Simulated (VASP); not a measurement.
# Si (P6_3/mmc) in VASP: a series of runs

Runs on Si. Level: PBE. Tasks: single point.

All numbers are computed with VASP 6.6.1; they aren't measurements. Logs are shortened: lines on timing, memory, paths and dates and some standing lists are left out, and cuts for length are marked.

### Step 1. The cell of the first run

It takes space group P6_3/mmc (No. 194, hexagonal). The conventional cell has a = 2.475 Å, b = 2.475 Å, c = 4.193 Å, α = 90.00°, β = 90.00°, γ = 120.00°. Si (site symmetry -6m2) has 12 Si at 2.47 to 2.54 Å within 3.3 Å.

### Step 2. Single point, PBE

File INCAR:

```
SYSTEM = Si
  PREC = Accurate
  ENCUT = 520
  EDIFF = 1E-7
  ISMEAR = 1
  SIGMA = 0.15
  LREAL = .False.
  LASPH = .True.
  NELM = 100
  ALGO = Normal
  ISIF = 2
  LWAVE = .False.
  LCHARG = .False.
  GGA = PE
  NBANDS = 11
```

File KPOINTS:

```
Automatic mesh
0
Gamma
  15 15 8
  0 0 0
```

File POSCAR:

```
Si
1.0
    2.4747213284      0.0000000000      0.0000000000
   -1.2373606642      2.1431715377      0.0000000000
    0.0000000000      0.0000000000      4.1931510253
Si
2
Direct
    0.3333333333      0.6666666667      0.2500000000
    0.6666666667      0.3333333333      0.7500000000
```

Potentials or basis: VASP PAW PBE potentials, release 64 (Si).

The run is started by

```
$ cat potpaw_PBE.64/Si/POTCAR > POTCAR
$ mpirun -np 1 vasp_std > vasp.out
```

OUTCAR:

```text
SYSTEM = Si
   PREC = Accurate
   ENCUT = 520
   EDIFF = 1E-7
   ISMEAR = 1
   LREAL = .False.
   LASPH = .True.
   NELM = 100
   ISIF = 2
   GGA = PE

 ion  position               nearest neighbor table
   1  0.333  0.667  0.250-   2 2.54   2 2.54   2 2.54   2 2.54   2 2.54   2 2.54
   2  0.667  0.333  0.750-   1 2.54   1 2.54   1 2.54   1 2.54   1 2.54   1 2.54

  LATTYP: Found a hexagonal cell.
 ALAT       =     2.4747213284
 C/A-ratio  =     1.6943932140

  Lattice vectors:

 A1 = (   2.4747213284,   0.0000000000,   0.0000000000)
 A2 = (  -1.2373606642,   2.1431715377,   0.0000000000)
 A3 = (   0.0000000000,   0.0000000000,   4.1931510253)

Analysis of symmetry for initial positions (statically):
=====================================================================
 Subroutine PRICEL returns:
 Original cell was already a primitive cell.

 Routine SETGRP: Setting up the symmetry group for a
 hexagonal supercell.

 Subroutine GETGRP returns: Found 24 space group operations
 (whereof 12 operations were pure point group operations)
 out of a pool of 24 trial point group operations.

The static configuration has the point symmetry D_3d.
 The point group associated with its full space group is D_6h.

Analysis of symmetry for dynamics (positions and initial velocities):
=====================================================================
 Subroutine PRICEL returns:
 Original cell was already a primitive cell.

 Routine SETGRP: Setting up the symmetry group for a
 hexagonal supercell.

 Subroutine GETGRP returns: Found 24 space group operations
 (whereof 12 operations were pure point group operations)
 out of a pool of 24 trial point group operations.

The dynamic configuration has the point symmetry D_3d.
 The point group associated with its full space group is D_6h.

 Subroutine INISYM returns: Found 24 space group operations
 (whereof 12 operations are pure point group operations),
 and found     1 'primitive' translations

----------------------------------------------------------------------------------------

                                     Primitive cell

  volume of cell :      22.2394

  direct lattice vectors                    reciprocal lattice vectors
     2.474721328  0.000000000  0.000000000     0.404085902  0.233299104  0.000000000
    -1.237360664  2.143171538  0.000000000     0.000000000  0.466598209  0.000000000
     0.000000000  0.000000000  4.193151025     0.000000000  0.000000000  0.238484136

  length of vectors
     2.474721328  2.474721328  4.193151025     0.466598209  0.466598209  0.238484136

  position of ions in fractional coordinates (direct lattice)
     0.333333333  0.666666667  0.250000000
     0.666666667  0.333333333  0.750000000

  ion indices of the primitive-cell ions
   primitive index   ion index
                 1           1
                 2           2

----------------------------------------------------------------------------------------

 KPOINTS: Automatic mesh

Automatic generation of k-mesh.
 Grid dimensions read from file:
 generate k-points for:   15   15    8

 Generating k-lattice:

  Cartesian coordinates                     Fractional coordinates (reciprocal lattice)
     0.026939060  0.015553274  0.000000000     0.066666667  0.000000000  0.000000000
     0.000000000  0.031106547  0.000000000     0.000000000  0.066666667  0.000000000
     0.000000000  0.000000000  0.029810517     0.000000000  0.000000000  0.125000000

  Length of vectors
     0.031106547  0.031106547  0.029810517

  Shift w.r.t. Gamma in fractional coordinates (k-lattice)
     0.000000000  0.000000000  0.000000000

 Subroutine IBZKPT returns following result:
 ===========================================

 Found    135 irreducible k-points:

 Following reciprocal coordinates:
            Coordinates               Weight
  0.000000  0.000000  0.000000      1.000000
  0.066667  0.000000  0.000000      6.000000
  0.133333 -0.000000  0.000000      6.000000
  0.200000  0.000000  0.000000      6.000000
  0.266667 -0.000000  0.000000      6.000000
  0.333333 -0.000000  0.000000      6.000000
[... 16 lines left out ...]
  0.333333  0.200000  0.000000     12.000000
  0.400000  0.200000  0.000000      6.000000
 [... further k-points ...]
   k-points           NKPTS =    135   k-points in BZ     NKDIM =    135   number of bands    NBANDS=     11
   number of dos      NEDOS =    301   number of ions     NIONS =      2
   total plane-waves  NPLWV =  10368
   dimension x,y,z NGX =    18 NGY =   18 NGZ =   32
   dimension x,y,z NGXF=    36 NGYF=   36 NGZF=   64
   ions per type =               2
   NGX,Y,Z   is equivalent  to a cutoff of  12.09, 12.09, 12.69 a.u.
   NGXF,Y,Z  is equivalent  to a cutoff of  24.18, 24.18, 25.37 a.u.
 SYSTEM =  Si
   PREC   = accura    normal or accurate (medium, high low for compatibility)
   ISTART =      0    job   : 0-new  1-cont  2-samecut
   ICHARG =      2    charge: 1-file 2-atom 10-const
   ISPIN  =      1    spin polarized calculation?
   LNONCOLLINEAR =      F non collinear calculations
   LSORBIT =      F    spin-orbit coupling
   LASPH  =      T    aspherical Exc in radial PAW
   ENCUT  =  520.0 eV  38.22 Ry    6.18 a.u.   4.60  4.60  7.80*2*pi/ulx,y,z
   NELM   =    100;   NELMIN=  2; NELMDL= -5     # of ELM steps
   EDIFF  = 0.1E-06   stopping-criterion for ELM
   LREAL  =      F    real-space projection
   EDIFFG = 0.1E-05   stopping-criterion for IOM
   NSW    =      0    number of steps for IOM
   IBRION =     -1    ionic relax: 0-MD 1-quasi-New 2-CG
   NFREE  =      0    steps in history (QN), initial steepest desc. (CG)
   ISIF   =      2    stress and relaxation
   ISYM   =      2    0-nonsym 1-usesym 2-fastsym
   POTIM  = 0.5000    time-step for ionic-motion
   TEBEG  =    0.0;   TEEND  =   0.0 temperature during run
   PSTRESS=    0.0 pullay stress
   NELECT =       8.0000    total number of electrons
   NUPDOWN=      -1.0000    fix difference up-down
   EMIN   =  10.00;   EMAX   =-10.00  energy-range for DOS
   EFERMI =   0.00;   METHOD = LEGACY
   ISMEAR =     1;   SIGMA  =   0.15  broadening in eV -4-tet -1-fermi 0-gaus
   EFERMI_NEDOS =   21; number of points for ismear=-14 and -15
   IALGO  =     38    algorithm
   IMIX   =      4    mixing-type and parameters
     AMIX     =   0.40;   BMIX     =  1.00
     AMIX_MAG =   1.60;   BMIX_MAG =  1.00
  volume/ion in A,a.u.               =      11.12        75.04
  Fermi-wavevector in a.u.,A,eV,Ry     =   1.164296  2.200201 18.443871  1.355586
  Thomas-Fermi vector in A             =   2.300836
   LORBIT       =      0    0 simple, 1 ext, 2 COOP (PROOUT), +10 PAW based schemes
   GGA     = PE    functional components
   LHFCALC =     F    Hartree Fock is set to
   AEXX    =    0.0000 exact exchange contribution
   IVDW    =     0    specifies the selected vdW correction
   LEPSILON=     F    determine dielectric tensor
   LRPA    =     F    only Hartree local field effects (RPA)
 non-spin polarized calculation
 Methfessel and Paxton  Order N= 1 SIGMA  =   0.15
  energy-cutoff  :      520.00
  volume of cell :       22.24
 maximum number of plane-waves:       618
   NGX =  9   NGY =  9   NGZ = 15

 number of electron       8.0000000 magnetization

 Free energy of the ion-electron system (eV)
  ---------------------------------------------------
  ext. energy  EPLUGINS =         0.00000000
  ---------------------------------------------------
  free energy    TOTEN  =        -9.21182352 eV

  energy without entropy =       -9.21307107  energy(sigma->0) =       -9.21223937

 E-fermi :  13.9307     XC(G=0): -12.2900

 val. band max:       13.9182352748   @ k =   0.2667  -0.0000   0.2500
 cond. band min:      13.9445773325   @ k =   0.4000   0.2000   0.0000
 fundamental gap:      0.0263420577
 Fermi energy:        13.9306831719

 k-point     1 :       0.0000    0.0000    0.0000
  band No.  band energies     occupation
      1      -3.0920      2.00000
      2       4.9603      2.00000
      3       5.0264      2.00000
      4      25.1001      0.00000
      5      25.1001      0.00000
      6      25.6417      0.00000
      7      25.6417      0.00000
      8      25.7669      0.00000
      9      27.6245      0.00000
     10      29.8594      0.00000
     11      30.9781      0.00000

 k-point     2 :       0.0667    0.0000    0.0000
  band No.  band energies     occupation
      1      -2.9515      2.00000
      2       5.0966      2.00000
      3       5.1580      2.00000
      4      22.6060      0.00000
      5      23.6808      0.00000
      6      25.0895      0.00000
      7      26.8832      0.00000
      8      27.2964      0.00000
      9      27.6156      0.00000
     10      29.1812      0.00000
     11      29.7395      0.00000

 k-point     3 :       0.1333   -0.0000    0.0000
  band No.  band energies     occupation
      1      -2.5304      2.00000
      2       5.5031      2.00000
      3       5.5526      2.00000
      4      19.4313      0.00000
      5      22.2622      0.00000
      6      24.0240      0.00000
      7      25.9394      0.00000
      8      26.6138      0.00000
      9      28.1867      0.00000
     10      28.4337      0.00000
     11      28.6080      0.00000

 k-point     4 :       0.2000    0.0000    0.0000
  band No.  band energies     occupation
      1      -1.8311      2.00000
      2       6.1721      2.00000
      3       6.2099      2.00000
      4      16.3225     -0.00000
      5      21.0778      0.00000
      6      22.4484      0.00000
      7      23.8322      0.00000
      8      23.9938      0.00000
      9      27.4193      0.00000
     10      28.2777      0.00000
     11      28.7447      0.00000
[... 239 lines left out ...]
 k-point    22 :       0.2667    0.2000    0.0000
  band No.  band energies     occupation
      1       2.0308      2.00000
      2       9.1743      2.00000
      3       9.8710      2.00000
      4      10.7045      2.00000
      5      12.3464      2.00000
      6      17.6355      0.00000
      7      17.9486      0.00000
      8      20.0477      0.00000
      9      20.3638      0.00000
     10      29.1397      0.00000
     11      31.9124      0.00000

 k-point    23 :       0.3333    0.2000    0.0000
  band No.  band energies     occupation
      1       3.6555      2.00000
      2       7.5887      2.00000
      3      10.9602      2.00000
      4      11.3993      2.00000
      5      12.3204      2.00000
      6      15.4747     -0.00000
      7      15.9556     -0.00000
      8      19.6372      0.00000
      9      19.8171      0.00000
     10      28.9302      0.00000
     11      33.1772      0.00000

 k-point    24 :       0.4000    0.2000    0.0000
  band No.  band energies     occupation
      1       5.4348      2.00000
      2       5.6159      2.00000
      3      11.1783      2.00000
      4      12.7006      2.00000
      5      12.8814      2.00000
      6      13.9446      0.84397
      7      14.7861     -0.00000
      8      19.5069      0.00000
      9      19.6516      0.00000
     10      28.8464      0.00000
     11      33.6632      0.00000

 [... further k-points ...]
[... 5 lines left out ...]
  --------------------------------------------------------------------------------------
  -------------------------------------------------------------------------------------
  Total        5.5202264      5.5202264      5.5301756      0.0000000      0.0000000      0.0000000
  in kB      397.6891383    397.6891383    398.4059056      0.0000000      0.0000000      0.0000000
  external PRESSURE =     397.9280608 kB  Pullay stress =       0.0000000 kB

 VOLUME and BASIS-vectors are now :
 -----------------------------------------------------------------------------
  energy-cutoff  :      520.00
  volume of cell :       22.24
      direct lattice vectors                 reciprocal lattice vectors
     2.474721328  0.000000000  0.000000000     0.404085902  0.233299104  0.000000000
    -1.237360664  2.143171538  0.000000000     0.000000000  0.466598209  0.000000000
     0.000000000  0.000000000  4.193151025     0.000000000  0.000000000  0.238484136

 POSITION                                       TOTAL-FORCE (eV/Angst)
 -----------------------------------------------------------------------------------
     -0.00000      1.42878      1.04829         0.000000      0.000000      0.000000
      1.23736      0.71439      3.14486        -0.000000     -0.000000      0.000000
 -----------------------------------------------------------------------------------
    total drift:                               -0.000000      0.000000     -0.000000

  FREE ENERGIE OF THE ION-ELECTRON SYSTEM (eV)
  ---------------------------------------------------
  free  energy   TOTEN  =        -9.2118235215 eV

  energy  without entropy=       -9.2130710662  energy(sigma->0) =       -9.21223937
```

Wall time 29 s (1 thread of Intel Xeon 8259CL, shared host); peak memory 0.14 GiB.

What came out:

```
Free energy            : -9.2118 eV
Pressure               : 39.8 GPa
Band gap on the k mesh : zero (band 4 reaches 25.10 eV, above the bottom of band 5 at 10.11 eV)
```

### Step 3. Single point, PBE

This run uses another cell than the first one, of 11.61 Å³/atom, 1.044 times its volume.

File INCAR:

```
PREC = Accurate ; ENCUT = 520
EDIFF = 1E-6 ; ISMEAR = 1
SIGMA = 0.15 ; LREAL = F
LASPH = T ; NELM = 60
ALGO = Normal ; ISIF = 2
LWAVE = F ; LCHARG = F
GGA = PE ; NBANDS = 11
```

File KPOINTS:

```
regular mesh
0
Gamma
  15 15 8
```

File POSCAR:

```
Si
1.0
    2.5131335054      0.0000000000      0.0000000000
   -1.2565667527      2.1764374588      0.0000000000
    0.0000000000      0.0000000000      4.2450308289
Si
2
Direct
    0.3333333333      0.6666666667      0.2500000000
    0.6666666667      0.3333333333      0.7500000000
```

Potentials or basis: VASP PAW PBE potentials, release 64 (Si).

The run is started by

```
$ cat potpaw_PBE.64/Si/POTCAR > POTCAR
$ mpirun -np 1 vasp_std > vasp.out
```

It took 32 s on 1 thread of Intel Xeon 8259CL, shared host; peak memory 0.15 GiB.

Results (log left out):

```
Free energy            : -9.4238 eV
Pressure               : 29.8 GPa
Band gap on the k mesh : zero (band 4 reaches 23.96 eV, above the bottom of band 5 at 9.36 eV)
```

Stress tensor (GPa, compression positive):
```
29.82  0.00  0.00
 0.00 29.82  0.00
 0.00  0.00 29.92
```

Levels at points of the mesh, in eV from the Fermi level:
```
           k point  band 1  band 2  band 3  band 4  band 5  band 6  band 7  band 8
(0.00, 0.00, 0.00)  -16.58   -8.78   -8.59   10.68   10.68   11.41   11.41   11.73
(0.00, 0.00, 0.50)  -14.58  -14.58    0.75    0.75   12.25   12.25   12.25   12.25
```
